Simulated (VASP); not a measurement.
# LaP (Fm-3m) in VASP: notebook

LaP is run at these levels: PBEsol; tasks: single point.

All numbers are computed with VASP 6.6.1; they aren't measurements. Logs are shortened: lines on timing, memory, paths and dates and some standing lists are left out, and cuts for length are marked.

### Step 1. The cell of the first run

Symmetry: Fm-3m, No. 225, cubic system. Conventional cell: a = 5.978 Å, b = 5.978 Å, c = 5.978 Å, α = 90.00°, β = 90.00°, γ = 90.00°. Within 3.9 Å of La (site symmetry m-3m) lie 6 P at 2.99 Å. Within 3.9 Å of P (site symmetry m-3m) lie 6 La at 2.99 Å.

### Step 2. Single point, PBEsol (26.71 Å³/atom)

INCAR

```
SYSTEM = LaP
  PREC = Accurate
  ENCUT = 520
  EDIFF = 1E-6
  ISMEAR = 0
  SIGMA = 0.05
  LREAL = .FALSE.
  LASPH = .TRUE.
  NELM = 60
  ALGO = Normal
  ISIF = 2
  LWAVE = .FALSE.
  LCHARG = .FALSE.
  GGA = PS
  NBANDS = 15
```

KPOINTS

```
regular mesh
0
G
  10 10 10
  0 0 0
```

POSCAR

```
LaP
1.0
    0.0000000000      2.9892356511      2.9892356511
    2.9892356511      0.0000000000      2.9892356511
    2.9892356511      2.9892356511      0.0000000000
La P
1 1
Direct
    0.0000000000      0.0000000000      0.0000000000
    0.5000000000      0.5000000000      0.5000000000
```

Potentials or basis: VASP PAW PBE potentials, release 64 (La, P).

Run with:

```sh
cat potpaw_PBE.64/La/POTCAR potpaw_PBE.64/P/POTCAR > POTCAR
mpirun -np 1 vasp_std > vasp.out
```

OUTCAR:

```text
SYSTEM = LaP
   PREC = Accurate
   ENCUT = 520
   EDIFF = 1E-6
   ISMEAR = 0
   LREAL = .FALSE.
   LASPH = .TRUE.
   NELM = 60
   ISIF = 2
   GGA = PS

 ion  position               nearest neighbor table
   1  0.000  0.000  0.000-   2 2.99   2 2.99   2 2.99   2 2.99   2 2.99   2 2.99
   2  0.500  0.500  0.500-   1 2.99   1 2.99   1 2.99   1 2.99   1 2.99   1 2.99

  LATTYP: Found a face centered cubic cell.
 ALAT       =     5.9784713022

  Lattice vectors:

 A1 = (   0.0000000000,   2.9892356511,   2.9892356511)
 A2 = (   2.9892356511,   0.0000000000,   2.9892356511)
 A3 = (   2.9892356511,   2.9892356511,   0.0000000000)

Analysis of symmetry for initial positions (statically):
=====================================================================
 Subroutine PRICEL returns:
 Original cell was already a primitive cell.

 Routine SETGRP: Setting up the symmetry group for a
 face centered cubic supercell.

 Subroutine GETGRP returns: Found 48 space group operations
 (whereof 48 operations were pure point group operations)
 out of a pool of 48 trial point group operations.

The static configuration has the point symmetry O_h .

Analysis of symmetry for dynamics (positions and initial velocities):
=====================================================================
 Subroutine PRICEL returns:
 Original cell was already a primitive cell.

 Routine SETGRP: Setting up the symmetry group for a
 face centered cubic supercell.

 Subroutine GETGRP returns: Found 48 space group operations
 (whereof 48 operations were pure point group operations)
 out of a pool of 48 trial point group operations.

The dynamic configuration has the point symmetry O_h .

 Subroutine INISYM returns: Found 48 space group operations
 (whereof 48 operations are pure point group operations),
 and found     1 'primitive' translations

----------------------------------------------------------------------------------------

                                     Primitive cell

  volume of cell :      53.4208

  direct lattice vectors                    reciprocal lattice vectors
     0.000000000  2.989235651  2.989235651    -0.167266840  0.167266840  0.167266840
     2.989235651  0.000000000  2.989235651     0.167266840 -0.167266840  0.167266840
     2.989235651  2.989235651  0.000000000     0.167266840  0.167266840 -0.167266840

  length of vectors
     4.227417599  4.227417599  4.227417599     0.289714665  0.289714665  0.289714665

  position of ions in fractional coordinates (direct lattice)
     0.000000000  0.000000000  0.000000000
     0.500000000  0.500000000  0.500000000

  ion indices of the primitive-cell ions
   primitive index   ion index
                 1           1
                 2           2

----------------------------------------------------------------------------------------

 KPOINTS: regular mesh

Automatic generation of k-mesh.
 Grid dimensions read from file:
 generate k-points for:   10   10   10

 Generating k-lattice:

  Cartesian coordinates                     Fractional coordinates (reciprocal lattice)
    -0.016726684  0.016726684  0.016726684     0.100000000  0.000000000  0.000000000
     0.016726684 -0.016726684  0.016726684     0.000000000  0.100000000  0.000000000
     0.016726684  0.016726684 -0.016726684     0.000000000  0.000000000  0.100000000

  Length of vectors
     0.028971466  0.028971466  0.028971466

  Shift w.r.t. Gamma in fractional coordinates (k-lattice)
     0.000000000  0.000000000  0.000000000

 Subroutine IBZKPT returns following result:
 ===========================================

 Found     47 irreducible k-points:

 Following reciprocal coordinates:
            Coordinates               Weight
  0.000000  0.000000  0.000000      1.000000
  0.100000  0.000000  0.000000      8.000000
  0.200000  0.000000  0.000000      8.000000
  0.300000  0.000000  0.000000      8.000000
  0.400000  0.000000  0.000000      8.000000
  0.500000  0.000000  0.000000      4.000000
[... 16 lines left out ...]
  0.300000  0.300000  0.000000      6.000000
  0.400000  0.300000  0.000000     24.000000
 [... further k-points ...]
   k-points           NKPTS =     47   k-points in BZ     NKDIM =     47   number of bands    NBANDS=     15
   number of dos      NEDOS =    301   number of ions     NIONS =      2
   total plane-waves  NPLWV =  32768
   dimension x,y,z NGX =    32 NGY =   32 NGZ =   32
   dimension x,y,z NGXF=    64 NGYF=   64 NGZF=   64
   ions per type =               1   1
   NGX,Y,Z   is equivalent  to a cutoff of  12.58, 12.58, 12.58 a.u.
   NGXF,Y,Z  is equivalent  to a cutoff of  25.17, 25.17, 25.17 a.u.
 SYSTEM =  LaP
   PREC   = accura    normal or accurate (medium, high low for compatibility)
   ISTART =      0    job   : 0-new  1-cont  2-samecut
   ICHARG =      2    charge: 1-file 2-atom 10-const
   ISPIN  =      1    spin polarized calculation?
   LNONCOLLINEAR =      F non collinear calculations
   LSORBIT =      F    spin-orbit coupling
   LASPH  =      T    aspherical Exc in radial PAW
   ENCUT  =  520.0 eV  38.22 Ry    6.18 a.u.   7.86  7.86  7.86*2*pi/ulx,y,z
   NELM   =     60;   NELMIN=  2; NELMDL= -5     # of ELM steps
   EDIFF  = 0.1E-05   stopping-criterion for ELM
   LREAL  =      F    real-space projection
   EDIFFG = 0.1E-04   stopping-criterion for IOM
   NSW    =      0    number of steps for IOM
   IBRION =     -1    ionic relax: 0-MD 1-quasi-New 2-CG
   NFREE  =      0    steps in history (QN), initial steepest desc. (CG)
   ISIF   =      2    stress and relaxation
   ISYM   =      2    0-nonsym 1-usesym 2-fastsym
   POTIM  = 0.5000    time-step for ionic-motion
   TEBEG  =    0.0;   TEEND  =   0.0 temperature during run
   PSTRESS=    0.0 pullay stress
   NELECT =      16.0000    total number of electrons
   NUPDOWN=      -1.0000    fix difference up-down
   EMIN   =  10.00;   EMAX   =-10.00  energy-range for DOS
   EFERMI =   0.00;   METHOD = LEGACY
   ISMEAR =     0;   SIGMA  =   0.05  broadening in eV -4-tet -1-fermi 0-gaus
   EFERMI_NEDOS =   21; number of points for ismear=-14 and -15
   IALGO  =     38    algorithm
   IMIX   =      4    mixing-type and parameters
     AMIX     =   0.40;   BMIX     =  1.00
     AMIX_MAG =   1.60;   BMIX_MAG =  1.00
  volume/ion in A,a.u.               =      26.71       180.25
  Fermi-wavevector in a.u.,A,eV,Ry     =   1.095329  2.069872 16.323537  1.199746
  Thomas-Fermi vector in A             =   2.231651
   LORBIT       =      0    0 simple, 1 ext, 2 COOP (PROOUT), +10 PAW based schemes
   GGA     = PS    functional components
   LHFCALC =     F    Hartree Fock is set to
   AEXX    =    0.0000 exact exchange contribution
   IVDW    =     0    specifies the selected vdW correction
   LEPSILON=     F    determine dielectric tensor
   LRPA    =     F    only Hartree local field effects (RPA)
 non-spin polarized calculation
 Gauss-broadening in eV      SIGMA  =   0.05
  energy-cutoff  :      520.00
  volume of cell :       53.42
 maximum number of plane-waves:      1459
   NGX = 15   NGY = 15   NGZ = 15

 number of electron      16.0000000 magnetization

 Free energy of the ion-electron system (eV)
  ---------------------------------------------------
  ext. energy  EPLUGINS =         0.00000000
  ---------------------------------------------------
  free energy    TOTEN  =       -14.22695343 eV

  energy without entropy =      -14.22650779  energy(sigma->0) =      -14.22673061

 E-fermi :   6.5358     XC(G=0):  -9.9503

 val. band max:        6.5298427018   @ k =   0.1000   0.1000   0.0000
 cond. band min:       6.6854579389   @ k =   0.0000   0.0000   0.0000
 fundamental gap:      0.1556152371
 Fermi energy:         6.5358074468

 k-point     1 :       0.0000    0.0000    0.0000
  band No.  band energies     occupation
      1     -25.0594      2.00000
      2      -8.5805      2.00000
      3      -8.5805      2.00000
      4      -8.5805      2.00000
      5      -2.6386      2.00000
      6       6.6855      0.00002
      7       6.6855      0.00002
      8       6.6855      0.00002
      9       8.3044      0.00000
     10       8.3044      0.00000
     11       8.3044      0.00000
     12       9.2089      0.00000
     13       9.2089      0.00000
     14       9.3616      0.00000
     15       9.9943      0.00000

 k-point     2 :       0.1000    0.0000    0.0000
  band No.  band energies     occupation
      1     -25.0542      2.00000
      2      -8.6651      2.00000
      3      -8.5859      2.00000
      4      -8.5859      2.00000
      5      -2.4917      2.00000
      6       6.1990      2.00000
      7       6.3700      2.00000
      8       6.3700      2.00000
      9       8.3255      0.00000
     10       8.4547      0.00000
     11       8.4547      0.00000
     12       9.4362      0.00000
     13       9.4362      0.00000
     14       9.5112      0.00000
     15       9.9960      0.00000

 k-point     3 :       0.2000    0.0000    0.0000
  band No.  band energies     occupation
      1     -25.0404      2.00000
      2      -8.8731      2.00000
      3      -8.6001      2.00000
      4      -8.6001      2.00000
      5      -2.1088      2.00000
      6       5.2567      2.00000
      7       5.7908      2.00000
      8       5.7908      2.00000
      9       8.4005      0.00000
     10       8.8165      0.00000
     11       8.8165      0.00000
     12       9.6907      0.00000
     13       9.6907      0.00000
     14       9.7363      0.00000
     15       9.9993      0.00000
[... 343 lines left out ...]
 k-point    23 :       0.3000    0.3000    0.0000
  band No.  band energies     occupation
      1     -25.0118      2.00000
      2      -9.0098      2.00000
      3      -8.7252      2.00000
      4      -8.7252      2.00000
      5      -1.9876      2.00000
      6       4.5955      2.00000
      7       6.3443      2.00000
      8       6.3443      2.00000
      9       6.8294      0.00000
     10       9.5644      0.00000
     11       9.6508      0.00000
     12       9.6508      0.00000
     13       9.6904      0.00000
     14       9.8505      0.00000
     15      10.2229      0.00000

 k-point    24 :       0.4000    0.3000    0.0000
  band No.  band energies     occupation
      1     -25.0009      2.00000
      2      -9.0821      2.00000
      3      -8.7692      2.00000
      4      -8.7474      2.00000
      5      -1.9736      2.00000
      6       4.8088      2.00000
      7       5.9337      2.00000
      8       6.1830      2.00000
      9       7.0704      0.00000
     10       9.6311      0.00000
     11       9.6763      0.00000
     12       9.7288      0.00000
     13       9.7375      0.00000
     14       9.8886      0.00000
     15      10.0864      0.00000

 [... further k-points ...]

------------------------ aborting loop because EDIFF is reached ----------------------------------------

  FORCE on cell =-STRESS in cart. coord.  units (eV):
  Direction    XX          YY          ZZ          XY          YZ          ZX
  --------------------------------------------------------------------------------------
  -------------------------------------------------------------------------------------
  Total       -0.0240308     -0.0240308     -0.0240308     -0.0000000      0.0000000      0.0000000
  in kB       -0.7207235     -0.7207235     -0.7207235     -0.0000000      0.0000000      0.0000000
  external PRESSURE =      -0.7207235 kB  Pullay stress =       0.0000000 kB

 VOLUME and BASIS-vectors are now :
 -----------------------------------------------------------------------------
  energy-cutoff  :      520.00
  volume of cell :       53.42
      direct lattice vectors                 reciprocal lattice vectors
     0.000000000  2.989235651  2.989235651    -0.167266840  0.167266840  0.167266840
     2.989235651  0.000000000  2.989235651     0.167266840 -0.167266840  0.167266840
     2.989235651  2.989235651  0.000000000     0.167266840  0.167266840 -0.167266840

 POSITION                                       TOTAL-FORCE (eV/Angst)
 -----------------------------------------------------------------------------------
      0.00000      0.00000      0.00000        -0.000000      0.000000      0.000000
      2.98924      2.98924      2.98924         0.000000     -0.000000     -0.000000
 -----------------------------------------------------------------------------------
    total drift:                                0.000000     -0.000000     -0.000000

  FREE ENERGIE OF THE ION-ELECTRON SYSTEM (eV)
  ---------------------------------------------------
  free  energy   TOTEN  =       -14.2269534279 eV

  energy  without entropy=      -14.2265077852  energy(sigma->0) =      -14.22673061
```

Run time: 36 s. Hardware: 1 thread of Intel Xeon Platinum 8259CL at 2.50GHz (Skylake/Cascade Lake), shared host; peak memory 0.21 GiB.

What came out:

```
Free energy            : -14.2270 eV
Pressure               : -0.1 GPa
Band gap on the k mesh : zero (bands 8 and 9 overlap by 0.21 eV)
```

Caveat: semilocal functionals underestimate gaps, and a narrow one can read as zero; the PAW data sets were made with another functional, which shifts forces and pressure a little; spin-orbit coupling is left out, which moves the levels of the heavy elements.

### Step 3. Single point, PBEsol (27.78 Å³/atom)

This run uses another cell than the first one, of 27.78 Å³/atom.

INCAR

```
SYSTEM = LaP
PREC = Accurate
ENCUT = 520
EDIFF = 1E-7
ISMEAR = 0
SIGMA = 0.05
LREAL = .False.
LASPH = .True.
NELM = 80
ALGO = Normal
ISIF = 2
LWAVE = .False.
LCHARG = .False.
GGA = PS
NBANDS = 15
```

KPOINTS

```
Automatic mesh
0
Gamma
  10 10 10
  0 0 0
```

POSCAR

```
LaP
1.0
    0.0000000000      3.0285722101      3.0285722101
    3.0285722101      0.0000000000      3.0285722101
    3.0285722101      3.0285722101      0.0000000000
La P
1 1
Direct
    0.0000000000      0.0000000000      0.0000000000
    0.5000000000      0.5000000000      0.5000000000
```

Potentials or basis: VASP PAW PBE potentials, release 64 (La, P).

Run with:

```sh
cat potpaw_PBE.64/La/POTCAR potpaw_PBE.64/P/POTCAR > POTCAR
mpirun -np 1 vasp_std > vasp.out
```

Wall time 37 s (1 thread of Intel Xeon Platinum 8259CL at 2.50GHz (Skylake/Cascade Lake), shared host); peak memory 0.21 GiB.

Results (log left out):

- Free energy: -14.2071 eV
- Pressure: -2.9 GPa
- Band gap on the k mesh: zero (bands 8 and 9 overlap by 0.23 eV)

Levels at points of the mesh, in eV from the Fermi level:
```csv
k point,band 4,band 5,band 6,band 7,band 8,band 9,band 10,band 11,band 12,band 13
"(0.00, 0.00, 0.00)",-15.29,-9.11,0.12,0.12,0.12,1.75,1.75,1.75,2.61,2.61
"(0.50, 0.00, 0.00)",-15.34,-7.67,-3.04,-1.63,-1.63,2.51,2.82,2.82,3.10,3.10
"(0.50, 0.50, 0.00)",-15.48,-8.72,-0.92,-0.11,-0.11,-0.11,2.96,3.00,3.07,3.07
```

Caveat: semilocal functionals underestimate gaps, and a narrow one can read as zero; the PAW data sets were made with another functional, which shifts forces and pressure a little; spin-orbit coupling is left out, which moves the levels of the heavy elements.

The gap in the log of VASP goes by the Fermi energy; the results here count the filled bands.